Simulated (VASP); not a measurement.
# SrFeO3 (Pm-3m) in VASP: further runs, part 2 of 2

VASP 6.6.1. Earlier steps stand in the parts before.

### 3 Equation of state, LDA, collinear spin, ferromagnetic start, 10.00 Å³/atom (a relaxed cell with its volume scaled by 0.96)

Contents of INCAR:

```
SYSTEM = SrFeO3
PREC = Accurate
ENCUT = 520
EDIFF = 1E-6
ISMEAR = -1
SIGMA = 0.05
LREAL = .False.
LASPH = .True.
NELM = 150
ALGO = Normal
ISIF = 2
LWAVE = .False.
LCHARG = .False.
ISPIN = 2
MAGMOM = 0 3 0 0 0
LORBIT = 11
LMAXMIX = 4
KPAR = 2
```

Contents of KPOINTS:

```
regular mesh
0
Gamma
  6 6 6
  0 0 0
```

Contents of POSCAR:

```
SrFeO3                                  
1.0
    3.6845812221     -0.0000000000      0.0000000000
    0.0000000000      3.6845812221     -0.0000000000
    0.0000000000     -0.0000000000      3.6845812221
  Sr              Fe              O             
     1     1     3
Direct
     0.0000000000000000    0.0000000000000000    0.0000000000000000
     0.5000000000000000    0.5000000000000000    0.5000000000000000
     0.5000000000000000    0.5000000000000000    0.0000000000000000
     0.5000000000000000    0.0000000000000000    0.5000000000000000
     0.0000000000000000    0.5000000000000000    0.5000000000000000
```

Potentials or basis: VASP PAW LDA potentials, release 64 (Sr_sv, Fe, O).

Started as:

```
> cat potpaw_LDA.64/Sr_sv/POTCAR potpaw_LDA.64/Fe/POTCAR potpaw_LDA.64/O/POTCAR > POTCAR
> mpirun -np 2 vasp_std > vasp.out
```

Wall time 16 s (2 MPI ranks of Intel Xeon Platinum 8488C (Sapphire Rapids), shared host); peak memory 0.17 GiB.

Results (log left out):

```yaml
Free_energy: -38.8155 eV
Pressure: 9.6 GPa
Band_gap_on_the_k_mesh: none (metal or under the smearing width)
Net_moment: 2.90 μB per cell
Site_moments: Sr +0.02; Fe +2.29; O +0.14 μB
Valence_electrons_inside_the_program's_atomic_spheres: Sr 8.11; Fe 7.60; O 5.02
```

Caveat: a cell with one magnetic atom can't hold antiferromagnetic order, which such compounds often take; semilocal functionals often make such compounds metallic where correlation or magnetic order opens a gap, which also shifts bond lengths.

### 4 Equation of state, LDA, collinear spin, ferromagnetic start, 10.21 Å³/atom (a relaxed cell with its volume scaled by 0.98)

INCAR is that of step 3.

KPOINTS is that of step 3.

POSCAR, as its differences from that of step 3:

```diff
@@ -2,5 +2,5 @@
 1.0
-    3.6845812221     -0.0000000000      0.0000000000
-    0.0000000000      3.6845812221     -0.0000000000
-    0.0000000000     -0.0000000000      3.6845812221
+    3.7099929301     -0.0000000000      0.0000000000
+    0.0000000000      3.7099929301     -0.0000000000
+    0.0000000000     -0.0000000000      3.7099929301
   Sr              Fe              O
```

Started as:

```
> cat potpaw_LDA.64/Sr_sv/POTCAR potpaw_LDA.64/Fe/POTCAR potpaw_LDA.64/O/POTCAR > POTCAR
> mpirun -np 2 vasp_std > vasp.out
```

It took 15 s on 2 MPI ranks of Intel Xeon Platinum 8488C (Sapphire Rapids), shared host; peak memory 0.17 GiB.

It converged, with:

```yaml
Free_energy: -38.8634 eV
Pressure: 4.7 GPa
Band_gap_on_the_k_mesh: none (metal or under the smearing width)
Net_moment: 2.90 μB per cell
Site_moments: Sr +0.02; Fe +2.30; O +0.13 μB
Valence_electrons_inside_the_program's_atomic_spheres: Sr 8.09; Fe 7.53; O 5.01
```

Caveat: a cell with one magnetic atom can't hold antiferromagnetic order, which such compounds often take; semilocal functionals often make such compounds metallic where correlation or magnetic order opens a gap, which also shifts bond lengths.

### 5 Equation of state, LDA, collinear spin, ferromagnetic start, 10.42 Å³/atom

INCAR is that of step 4.

KPOINTS is that of step 4.

POSCAR, as its differences from that of step 4:

```diff
@@ -2,5 +2,5 @@
 1.0
-    3.7099929301     -0.0000000000      0.0000000000
-    0.0000000000      3.7099929301     -0.0000000000
-    0.0000000000     -0.0000000000      3.7099929301
+    3.7350612103     -0.0000000000      0.0000000000
+    0.0000000000      3.7350612103     -0.0000000000
+    0.0000000000     -0.0000000000      3.7350612103
   Sr              Fe              O
```

Started as:

```
> cat potpaw_LDA.64/Sr_sv/POTCAR potpaw_LDA.64/Fe/POTCAR potpaw_LDA.64/O/POTCAR > POTCAR
> mpirun -np 2 vasp_std > vasp.out
```

It took 14 s on 2 MPI ranks of Intel Xeon Platinum 8488C (Sapphire Rapids), shared host; peak memory 0.17 GiB.

The run converged. Its results:

```
Free energy                                           : -38.8808 eV
Pressure                                              : 0.3 GPa
Band gap on the k mesh                                : none (metal or under the smearing width)
Net moment                                            : 2.91 μB per cell
Site moments                                          : Sr +0.02; Fe +2.32; O +0.13 μB
Valence electrons inside the program's atomic spheres : Sr 8.07; Fe 7.45; O 5.00
```

Caveat: a cell with one magnetic atom can't hold antiferromagnetic order, which such compounds often take; semilocal functionals often make such compounds metallic where correlation or magnetic order opens a gap, which also shifts bond lengths.

### 6 Equation of state, LDA, collinear spin, ferromagnetic start, 10.63 Å³/atom (a relaxed cell with its volume scaled by 1.02)

INCAR is that of step 5.

KPOINTS is that of step 5.

POSCAR, as its differences from that of step 5:

```diff
@@ -2,5 +2,5 @@
 1.0
-    3.7350612103     -0.0000000000      0.0000000000
-    0.0000000000      3.7350612103     -0.0000000000
-    0.0000000000     -0.0000000000      3.7350612103
+    3.7597974359     -0.0000000000      0.0000000000
+    0.0000000000      3.7597974359     -0.0000000000
+    0.0000000000     -0.0000000000      3.7597974359
   Sr              Fe              O
```

Potentials or basis: VASP PAW LDA potentials, release 64 (Sr_sv, Fe, O).

Started as:

```
> cat potpaw_LDA.64/Sr_sv/POTCAR potpaw_LDA.64/Fe/POTCAR potpaw_LDA.64/O/POTCAR > POTCAR
> mpirun -np 2 vasp_std > vasp.out
```

It took 15 s on 2 MPI ranks of Intel Xeon Platinum 8488C (Sapphire Rapids), shared host; peak memory 0.17 GiB.

The run converged. Its results:

| Property | Result |
| --- | --- |
| Free energy | -38.8711 eV |
| Pressure | -3.7 GPa |
| Band gap on the k mesh | none (metal or under the smearing width) |
| Net moment | 2.91 μB per cell |
| Site moments | Sr +0.02; Fe +2.33; O +0.13 μB |
| Valence electrons inside the program's atomic spheres | Sr 8.05; Fe 7.39; O 4.99 |

Caveat: a cell with one magnetic atom can't hold antiferromagnetic order, which such compounds often take; semilocal functionals often make such compounds metallic where correlation or magnetic order opens a gap, which also shifts bond lengths.

### 7 Equation of state, LDA, collinear spin, ferromagnetic start, 10.84 Å³/atom (a relaxed cell with its volume scaled by 1.04)

INCAR is that of step 6.

KPOINTS is that of step 6.

POSCAR, as its differences from that of step 6:

```diff
@@ -2,5 +2,5 @@
 1.0
-    3.7597974359     -0.0000000000      0.0000000000
-    0.0000000000      3.7597974359     -0.0000000000
-    0.0000000000     -0.0000000000      3.7597974359
+    3.7842123891     -0.0000000000      0.0000000000
+    0.0000000000      3.7842123891     -0.0000000000
+    0.0000000000     -0.0000000000      3.7842123891
   Sr              Fe              O
```

Started as:

```
> cat potpaw_LDA.64/Sr_sv/POTCAR potpaw_LDA.64/Fe/POTCAR potpaw_LDA.64/O/POTCAR > POTCAR
> mpirun -np 2 vasp_std > vasp.out
```

Wall time 15 s (2 MPI ranks of Intel Xeon Platinum 8488C (Sapphire Rapids), shared host); peak memory 0.17 GiB.

The run converged. Its results:

| Quantity | Value |
| --- | --- |
| Free energy | -38.8376 eV |
| Pressure | -7.2 GPa |
| Band gap on the k mesh | none (metal or under the smearing width) |
| Net moment | 2.92 μB per cell |
| Site moments | Sr +0.02; Fe +2.36; O +0.13 μB |
| Valence electrons inside the program's atomic spheres | Sr 8.04; Fe 7.32; O 4.97 |

Caveat: a cell with one magnetic atom can't hold antiferromagnetic order, which such compounds often take; semilocal functionals often make such compounds metallic where correlation or magnetic order opens a gap, which also shifts bond lengths.

### 8 Equation of state, LDA, collinear spin, ferromagnetic start

This run uses another cell than the first one, of 10.42 Å³/atom, 0.928 times its volume.

This step only gathers the single runs of the series.

Results:

```yaml
Equilibrium_volume: 10.45 Å³/atom
Bulk_modulus: 205 GPa
Pressure_derivative_of_the_bulk_modulus: "5.1 (rough: it moves with the points fitted)"
```

Energy against volume, from the lowest point:
| volume (Å³/atom) | energy (meV/atom) |
| --- | --- |
| 10.004 | 13.06 |
| 10.213 | 3.48 |
| 10.421 | 0.00 |
| 10.630 | 1.93 |
| 10.838 | 8.64 |
